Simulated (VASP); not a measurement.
# ErSb (Fm-3m) in VASP: reference runs

Aim: a first look at ErSb with PBE, on the cell as given and on a disturbed one.

Program: VASP 6.6.1. These are calculated values, not measurements. Logs are shortened: lines on timing, memory, paths and dates and some standing lists are left out, and cuts for length are marked.

## 1. Starting point

It takes space group Fm-3m (No. 225, cubic). Conventional cell: a = 6.106 Å, b = 6.106 Å, c = 6.106 Å, α = 90.00°, β = 90.00°, γ = 90.00°. Around Er (site symmetry m-3m) lie 6 Sb at 3.05 Å. Sb (site symmetry m-3m) has 6 Er at 3.05 Å as nearest neighbours.

## 2. Single point, PBE, collinear spin, ferromagnetic start

File INCAR:

```
PREC = Accurate ; ENCUT = 520
EDIFF = 1E-7 ; ISMEAR = -1
SIGMA = 0.05 ; LREAL = F
LASPH = T ; NELM = 100
ALGO = Normal ; ISIF = 2
LWAVE = F ; LCHARG = F
ISPIN = 2 ; MAGMOM = 3 0
LORBIT = 11 ; LMAXMIX = 6
GGA = PE ; NBANDS = 24
```

File KPOINTS:

```
Automatic mesh
0
Gamma
  8 8 8
```

File POSCAR:

```
ErSb
1.0
    0.0000000000      3.0530000000      3.0530000000
    3.0530000000      0.0000000000      3.0530000000
    3.0530000000      3.0530000000      0.0000000000
Er Sb
1 1
Direct
    0.0000000000      0.0000000000      0.0000000000
    0.5000000000      0.5000000000      0.5000000000
```

Potentials or basis: VASP PAW PBE potentials, release 64 (Er, Sb).

Launch:

```bash
$ cat potpaw_PBE.64/Er/POTCAR potpaw_PBE.64/Sb/POTCAR > POTCAR
$ mpirun -np 1 vasp_std > vasp.out
```

OUTCAR:

```text
PREC = Accurate
   ENCUT = 520
   EDIFF = 1E-7
   ISMEAR = -1
   LREAL = F
   LASPH = T
   NELM = 100
   ISIF = 2
   ISPIN = 2
   LORBIT = 11
   GGA = PE

 ion  position               nearest neighbor table
   1  0.000  0.000  0.000-   2 3.05   2 3.05   2 3.05   2 3.05   2 3.05   2 3.05
   2  0.500  0.500  0.500-   1 3.05   1 3.05   1 3.05   1 3.05   1 3.05   1 3.05

  LATTYP: Found a face centered cubic cell.
 ALAT       =     6.1060000000

  Lattice vectors:

 A1 = (   0.0000000000,   3.0530000000,   3.0530000000)
 A2 = (   3.0530000000,   0.0000000000,   3.0530000000)
 A3 = (   3.0530000000,   3.0530000000,   0.0000000000)

Analysis of symmetry for initial positions (statically):
=====================================================================
 Subroutine PRICEL returns:
 Original cell was already a primitive cell.

 Routine SETGRP: Setting up the symmetry group for a
 face centered cubic supercell.

 Subroutine GETGRP returns: Found 48 space group operations
 (whereof 48 operations were pure point group operations)
 out of a pool of 48 trial point group operations.

The static configuration has the point symmetry O_h .

Analysis of symmetry for dynamics (positions and initial velocities):
=====================================================================
 Subroutine PRICEL returns:
 Original cell was already a primitive cell.

 Routine SETGRP: Setting up the symmetry group for a
 face centered cubic supercell.

 Subroutine GETGRP returns: Found 48 space group operations
 (whereof 48 operations were pure point group operations)
 out of a pool of 48 trial point group operations.

The dynamic configuration has the point symmetry O_h .

Analysis of structural, dynamic, and magnetic symmetry:
=====================================================================
 Subroutine PRICEL returns:
 Original cell was already a primitive cell.

 Routine SETGRP: Setting up the symmetry group for a
 face centered cubic supercell.

 Subroutine GETGRP returns: Found 48 space group operations
 (whereof 48 operations were pure point group operations)
 out of a pool of 48 trial point group operations.

The overall configuration has the point symmetry O_h .

 Subroutine INISYM returns: Found 48 space group operations
 (whereof 48 operations are pure point group operations),
 and found     1 'primitive' translations

----------------------------------------------------------------------------------------

                                     Primitive cell

  volume of cell :      56.9129

  direct lattice vectors                    reciprocal lattice vectors
     0.000000000  3.053000000  3.053000000    -0.163773338  0.163773338  0.163773338
     3.053000000  0.000000000  3.053000000     0.163773338 -0.163773338  0.163773338
     3.053000000  3.053000000  0.000000000     0.163773338  0.163773338 -0.163773338

  length of vectors
     4.317594006  4.317594006  4.317594006     0.283663742  0.283663742  0.283663742

  position of ions in fractional coordinates (direct lattice)
     0.000000000  0.000000000  0.000000000
     0.500000000  0.500000000  0.500000000

  ion indices of the primitive-cell ions
   primitive index   ion index
                 1           1
                 2           2

----------------------------------------------------------------------------------------

 KPOINTS: Automatic mesh

Automatic generation of k-mesh.
 Grid dimensions read from file:
 generate k-points for:    8    8    8

 Generating k-lattice:

  Cartesian coordinates                     Fractional coordinates (reciprocal lattice)
    -0.020471667  0.020471667  0.020471667     0.125000000  0.000000000  0.000000000
     0.020471667 -0.020471667  0.020471667     0.000000000  0.125000000  0.000000000
     0.020471667  0.020471667 -0.020471667     0.000000000  0.000000000  0.125000000

  Length of vectors
     0.035457968  0.035457968  0.035457968

  Shift w.r.t. Gamma in fractional coordinates (k-lattice)
     0.000000000  0.000000000  0.000000000

 Subroutine IBZKPT returns following result:
 ===========================================

 Found     29 irreducible k-points:

 Following reciprocal coordinates:
            Coordinates               Weight
  0.000000  0.000000  0.000000      1.000000
  0.125000  0.000000  0.000000      8.000000
  0.250000  0.000000  0.000000      8.000000
  0.375000  0.000000  0.000000      8.000000
  0.500000  0.000000  0.000000      4.000000
  0.125000  0.125000  0.000000      6.000000
[... 16 lines left out ...]
  0.500000  0.250000  0.125000     48.000000
 -0.375000  0.250000  0.125000     24.000000
 [... further k-points ...]
   k-points           NKPTS =     29   k-points in BZ     NKDIM =     29   number of bands    NBANDS=     24
   number of dos      NEDOS =    301   number of ions     NIONS =      2
   total plane-waves  NPLWV =  32768
   dimension x,y,z NGX =    32 NGY =   32 NGZ =   32
   dimension x,y,z NGXF=    64 NGYF=   64 NGZF=   64
   ions per type =               1   1
   NGX,Y,Z   is equivalent  to a cutoff of  12.32, 12.32, 12.32 a.u.
   NGXF,Y,Z  is equivalent  to a cutoff of  24.64, 24.64, 24.64 a.u.
 SYSTEM =  unknown system
   PREC   = accura    normal or accurate (medium, high low for compatibility)
   ISTART =      0    job   : 0-new  1-cont  2-samecut
   ICHARG =      2    charge: 1-file 2-atom 10-const
   ISPIN  =      2    spin polarized calculation?
   LNONCOLLINEAR =      F non collinear calculations
   LSORBIT =      F    spin-orbit coupling
   LASPH  =      T    aspherical Exc in radial PAW
   ENCUT  =  520.0 eV  38.22 Ry    6.18 a.u.   8.03  8.03  8.03*2*pi/ulx,y,z
   NELM   =    100;   NELMIN=  2; NELMDL= -5     # of ELM steps
   EDIFF  = 0.1E-06   stopping-criterion for ELM
   LREAL  =      F    real-space projection
   EDIFFG = 0.1E-05   stopping-criterion for IOM
   NSW    =      0    number of steps for IOM
   IBRION =     -1    ionic relax: 0-MD 1-quasi-New 2-CG
   NFREE  =      0    steps in history (QN), initial steepest desc. (CG)
   ISIF   =      2    stress and relaxation
   ISYM   =      2    0-nonsym 1-usesym 2-fastsym
   POTIM  = 0.5000    time-step for ionic-motion
   TEBEG  =    0.0;   TEEND  =   0.0 temperature during run
   PSTRESS=    0.0 pullay stress
   NELECT =      27.0000    total number of electrons
   NUPDOWN=      -1.0000    fix difference up-down
   EMIN   =  10.00;   EMAX   =-10.00  energy-range for DOS
   EFERMI =   0.00;   METHOD = LEGACY
   ISMEAR =    -1;   SIGMA  =   0.05  broadening in eV -4-tet -1-fermi 0-gaus
   EFERMI_NEDOS =   21; number of points for ismear=-14 and -15
   IALGO  =     38    algorithm
   IMIX   =      4    mixing-type and parameters
     AMIX     =   0.40;   BMIX     =  1.00
     AMIX_MAG =   1.60;   BMIX_MAG =  1.00
  volume/ion in A,a.u.               =      28.46       192.03
  Fermi-wavevector in a.u.,A,eV,Ry     =   1.276809  2.412819 22.180780  1.630241
  Thomas-Fermi vector in A             =   2.409444
   LORBIT       =     11    0 simple, 1 ext, 2 COOP (PROOUT), +10 PAW based schemes
   GGA     = PE    functional components
   LHFCALC =     F    Hartree Fock is set to
   AEXX    =    0.0000 exact exchange contribution
   IVDW    =     0    specifies the selected vdW correction
   LEPSILON=     F    determine dielectric tensor
   LRPA    =     F    only Hartree local field effects (RPA)
 spin polarized calculation
  energy-cutoff  :      520.00
  volume of cell :       56.91
 maximum number of plane-waves:      1543
   NGX = 17   NGY = 17   NGZ = 17

 number of electron      27.0000012 magnetization       2.6752797

 Free energy of the ion-electron system (eV)
  ---------------------------------------------------
  ext. energy  EPLUGINS =         0.00000000
  ---------------------------------------------------
  free energy    TOTEN  =       -11.15621257 eV

  energy without entropy =      -11.07173993  energy(sigma->0) =      -11.11397625

 E-fermi :   4.4061     XC(G=0): -10.1187

 val. band max:        4.4051620169   @ k =  -0.3750   0.2500   0.0000
 cond. band min:       4.4065968749   @ k =  -0.3750   0.1250   0.0000
 fundamental gap:      0.0014348580
 Fermi energy:         4.4060501229

 spin component 1

 k-point     1 :       0.0000    0.0000    0.0000
  band No.  band energies     occupation
      1     -44.8404      1.00000
      2     -18.8311      1.00000
      3     -18.8311      1.00000
      4     -18.8311      1.00000
      5      -5.2419      1.00000
      6       1.4183      1.00000
[... 16 lines left out ...]
     23      16.9794      0.00000
     24      16.9794      0.00000
[... 598 lines left out ...]
      2     -18.9199      1.00000
      3     -18.8638      1.00000
      4     -18.8456      1.00000
      5      -3.6227      1.00000
      6       1.0557      1.00000
[... 16 lines left out ...]
     23      14.0866      0.00000
     24      14.2505      0.00000

 [... further k-points ...]

 spin component 2

 k-point     1 :       0.0000    0.0000    0.0000
  band No.  band energies     occupation
      1     -43.6965      1.00000
      2     -18.0251      1.00000
      3     -18.0251      1.00000
      4     -18.0251      1.00000
      5      -5.1888      1.00000
      6       3.6789      1.00000
[... 16 lines left out ...]
     23      17.2012      0.00000
     24      17.2013      0.00000
[... 598 lines left out ...]
      2     -18.1259      1.00000
      3     -18.0617      1.00000
      4     -18.0413      1.00000
      5      -3.5701      1.00000
      6       1.1582      1.00000
[... 16 lines left out ...]
     23      14.2721      0.00000
     24      14.4091      0.00000

 [... further k-points ...]
[... 5 lines left out ...]
  --------------------------------------------------------------------------------------
  -------------------------------------------------------------------------------------
  Total        1.3273169      1.3273169      1.3273169      0.0000000      0.0000000     -0.0000000
  in kB       37.3658447     37.3658447     37.3658447      0.0000000      0.0000000     -0.0000000
  external PRESSURE =      37.3658447 kB  Pullay stress =       0.0000000 kB

 VOLUME and BASIS-vectors are now :
 -----------------------------------------------------------------------------
  energy-cutoff  :      520.00
  volume of cell :       56.91
      direct lattice vectors                 reciprocal lattice vectors
     0.000000000  3.053000000  3.053000000    -0.163773338  0.163773338  0.163773338
     3.053000000  0.000000000  3.053000000     0.163773338 -0.163773338  0.163773338
     3.053000000  3.053000000  0.000000000     0.163773338  0.163773338 -0.163773338

 POSITION                                       TOTAL-FORCE (eV/Angst)
 -----------------------------------------------------------------------------------
      0.00000      0.00000      0.00000         0.000000     -0.000000      0.000000
      3.05300      3.05300      3.05300        -0.000000      0.000000     -0.000000
 -----------------------------------------------------------------------------------
    total drift:                                0.000000     -0.000000     -0.000000

  FREE ENERGIE OF THE ION-ELECTRON SYSTEM (eV)
  ---------------------------------------------------
  free  energy   TOTEN  =       -11.1562125667 eV

  energy  without entropy=      -11.0717399303  energy(sigma->0) =      -11.11397625

 total charge

# of ion       s       p       d       f       tot
--------------------------------------------------
    1        2.072   5.788   0.450  11.278  19.588
    2        1.125   1.442   0.013   0.000   2.581
--------------------------------------------------
tot          3.198   7.231   0.464  11.278  22.170

 magnetization (x)

# of ion       s       p       d       f       tot
--------------------------------------------------
    1        0.001  -0.019   0.037   2.554   2.573
    2       -0.001   0.013   0.001   0.000   0.013
--------------------------------------------------
tot          0.001  -0.006   0.038   2.554   2.586
```

Run time: 3 min. Hardware: 1 thread of Intel Xeon Platinum 8488C (Sapphire Rapids), shared host; peak memory 0.24 GiB.

Results:

```yaml
Free_energy: -11.1562 eV
Pressure: 3.7 GPa
Band_gap_on_the_k_mesh: none (metal or under the smearing width)
Net_moment: 2.68 μB per cell
Site_moments: Er +2.57; Sb +0.01 μB
Valence_electrons_inside_the_program's_atomic_spheres: Er 19.59; Sb 2.58
```

Levels at points of the mesh, in eV from the Fermi level:
Spin up:
```
           k point  band 12  band 13  band 14  band 15  band 16  band 17  band 18  band 19
(0.00, 0.00, 0.00)    -1.96     1.49     1.49     1.49     2.08     2.08     2.08     2.92
(0.50, 0.00, 0.00)    -1.99    -1.95    -1.16    -1.16     4.11     4.31     4.33     4.33
(0.50, 0.50, 0.00)    -2.03    -1.99    -0.06    -0.06     0.28     3.14     3.95     5.19
```
Spin down:
```csv
k point,band 9,band 10,band 11,band 12,band 13,band 14,band 15,band 16
"(0.00, 0.00, 0.00)",-0.33,-0.33,-0.33,0.36,1.78,1.78,1.78,2.28
"(0.50, 0.00, 0.00)",-0.78,-0.78,-0.72,-0.04,-0.01,-0.01,0.42,4.28
"(0.50, 0.50, 0.00)",-0.77,-0.28,-0.28,-0.02,0.40,0.40,0.43,0.44
```

Caveat: the magnetic or orbital state may not be the lowest; spin-orbit coupling is left out, which moves the levels of the heavy elements; without U or exact exchange the f levels are misplaced, which can shift volumes.

## 3. Single point, PBE, collinear spin, ferromagnetic start (atoms moved at random, drawn with an rms of 0.05 Å)

File INCAR:

```
SYSTEM = ErSb
  PREC = Accurate
  ENCUT = 520
  EDIFF = 1E-7
  ISMEAR = -1
  SIGMA = 0.05
  LREAL = .False.
  LASPH = .True.
  NELM = 100
  ALGO = Normal
  ISIF = 2
  LWAVE = .False.
  LCHARG = .False.
  ISPIN = 2
  MAGMOM = 3 0
  LORBIT = 11
  LMAXMIX = 6
  GGA = PE
  NBANDS = 24
```

File KPOINTS:

```
Automatic mesh
0
Gamma
  8 8 8
  0 0 0
```

File POSCAR:

```
ErSb
1.0
    0.0000000000      3.0530000000      3.0530000000
    3.0530000000      0.0000000000      3.0530000000
    3.0530000000      3.0530000000      0.0000000000
Er Sb
1 1
Direct
   -0.0025570000     -0.0099110000      0.0154530000
    0.4975780000      0.5050040000      0.4886750000
```

Potentials or basis: VASP PAW PBE potentials, release 64 (Er, Sb).

Launch:

```bash
$ cat potpaw_PBE.64/Er/POTCAR potpaw_PBE.64/Sb/POTCAR > POTCAR
$ mpirun -np 1 vasp_std > vasp.out
```

It took 21 min on 1 thread of Intel Xeon 6975P-C (Granite Rapids), shared host; peak memory 0.7 GiB.

It converged, with:

- Free energy: -11.3310 eV
- Pressure: 3.9 GPa
- Largest force: 0.533 eV/Å
- Band gap on the k mesh: none (metal or under the smearing width)
- Net moment: 2.71 μB per cell
- Site moments: Er +2.63; Sb +0.01 μB
- Valence electrons inside the program's atomic spheres: Er 19.56; Sb 2.59

Forces in eV/Å, atoms in the order of the input:
```
Er  -0.185 -0.440  0.237
Sb   0.185  0.440 -0.237
```

Stress tensor (GPa, compression positive):
```
 3.69 -0.11  0.07
-0.11  4.15  0.13
 0.07  0.13  3.77
```

Levels at points of the mesh, in eV from the Fermi level:
Spin up:
| k point | band 13 | band 14 | band 15 | band 16 | band 17 | band 18 |
| --- | --- | --- | --- | --- | --- | --- |
| (0.00, 0.00, 0.00) | 1.35 | 1.37 | 1.40 | 2.05 | 2.14 | 2.22 |
| (0.50, 0.00, 0.00) | -2.30 | -1.17 | -1.16 | 4.06 | 4.23 | 4.24 |
| (0.00, 0.50, 0.00) | -2.30 | -1.17 | -1.17 | 4.07 | 4.23 | 4.25 |
| (0.00, 0.00, 0.50) | -2.29 | -1.18 | -1.18 | 4.10 | 4.25 | 4.25 |
| (0.50, 0.50, 0.50) | -2.30 | -1.17 | -1.16 | 4.07 | 4.23 | 4.25 |
| (0.50, 0.50, 0.00) | -2.32 | -0.21 | -0.09 | 0.41 | 3.10 | 3.86 |
| (0.00, 0.50, 0.50) | -2.32 | -0.22 | -0.09 | 0.42 | 3.10 | 3.86 |
| (0.50, 0.00, 0.50) | -2.32 | -0.14 | -0.09 | 0.34 | 3.10 | 3.86 |
Spin down:
```tsv
k point	band 9	band 10	band 11	band 12	band 13	band 14	band 15	band 16
(0.00, 0.00, 0.00)	-1.05	-0.12	-0.10	0.00	1.54	1.66	1.70	2.24
(0.50, 0.00, 0.00)	-1.08	-1.06	-1.03	-1.03	0.08	0.14	0.14	4.21
(0.00, 0.50, 0.00)	-1.07	-1.06	-1.04	-1.03	0.08	0.14	0.14	4.22
(0.00, 0.00, 0.50)	-1.06	-1.05	-1.04	-1.03	0.08	0.14	0.14	4.24
(0.50, 0.50, 0.50)	-1.07	-1.06	-1.04	-1.03	0.09	0.14	0.15	4.22
(0.50, 0.50, 0.00)	-1.06	-1.05	-0.37	-0.08	0.12	0.20	0.48	0.59
(0.00, 0.50, 0.50)	-1.06	-1.05	-0.38	-0.07	0.12	0.19	0.49	0.60
(0.50, 0.00, 0.50)	-1.06	-1.05	-0.36	-0.04	0.12	0.22	0.49	0.52
```

Caveat: the magnetic or orbital state may not be the lowest; spin-orbit coupling is left out, which moves the levels of the heavy elements; without U or exact exchange the f levels are misplaced, which can shift volumes. The state reached can hang on the start; a lower one may exist.
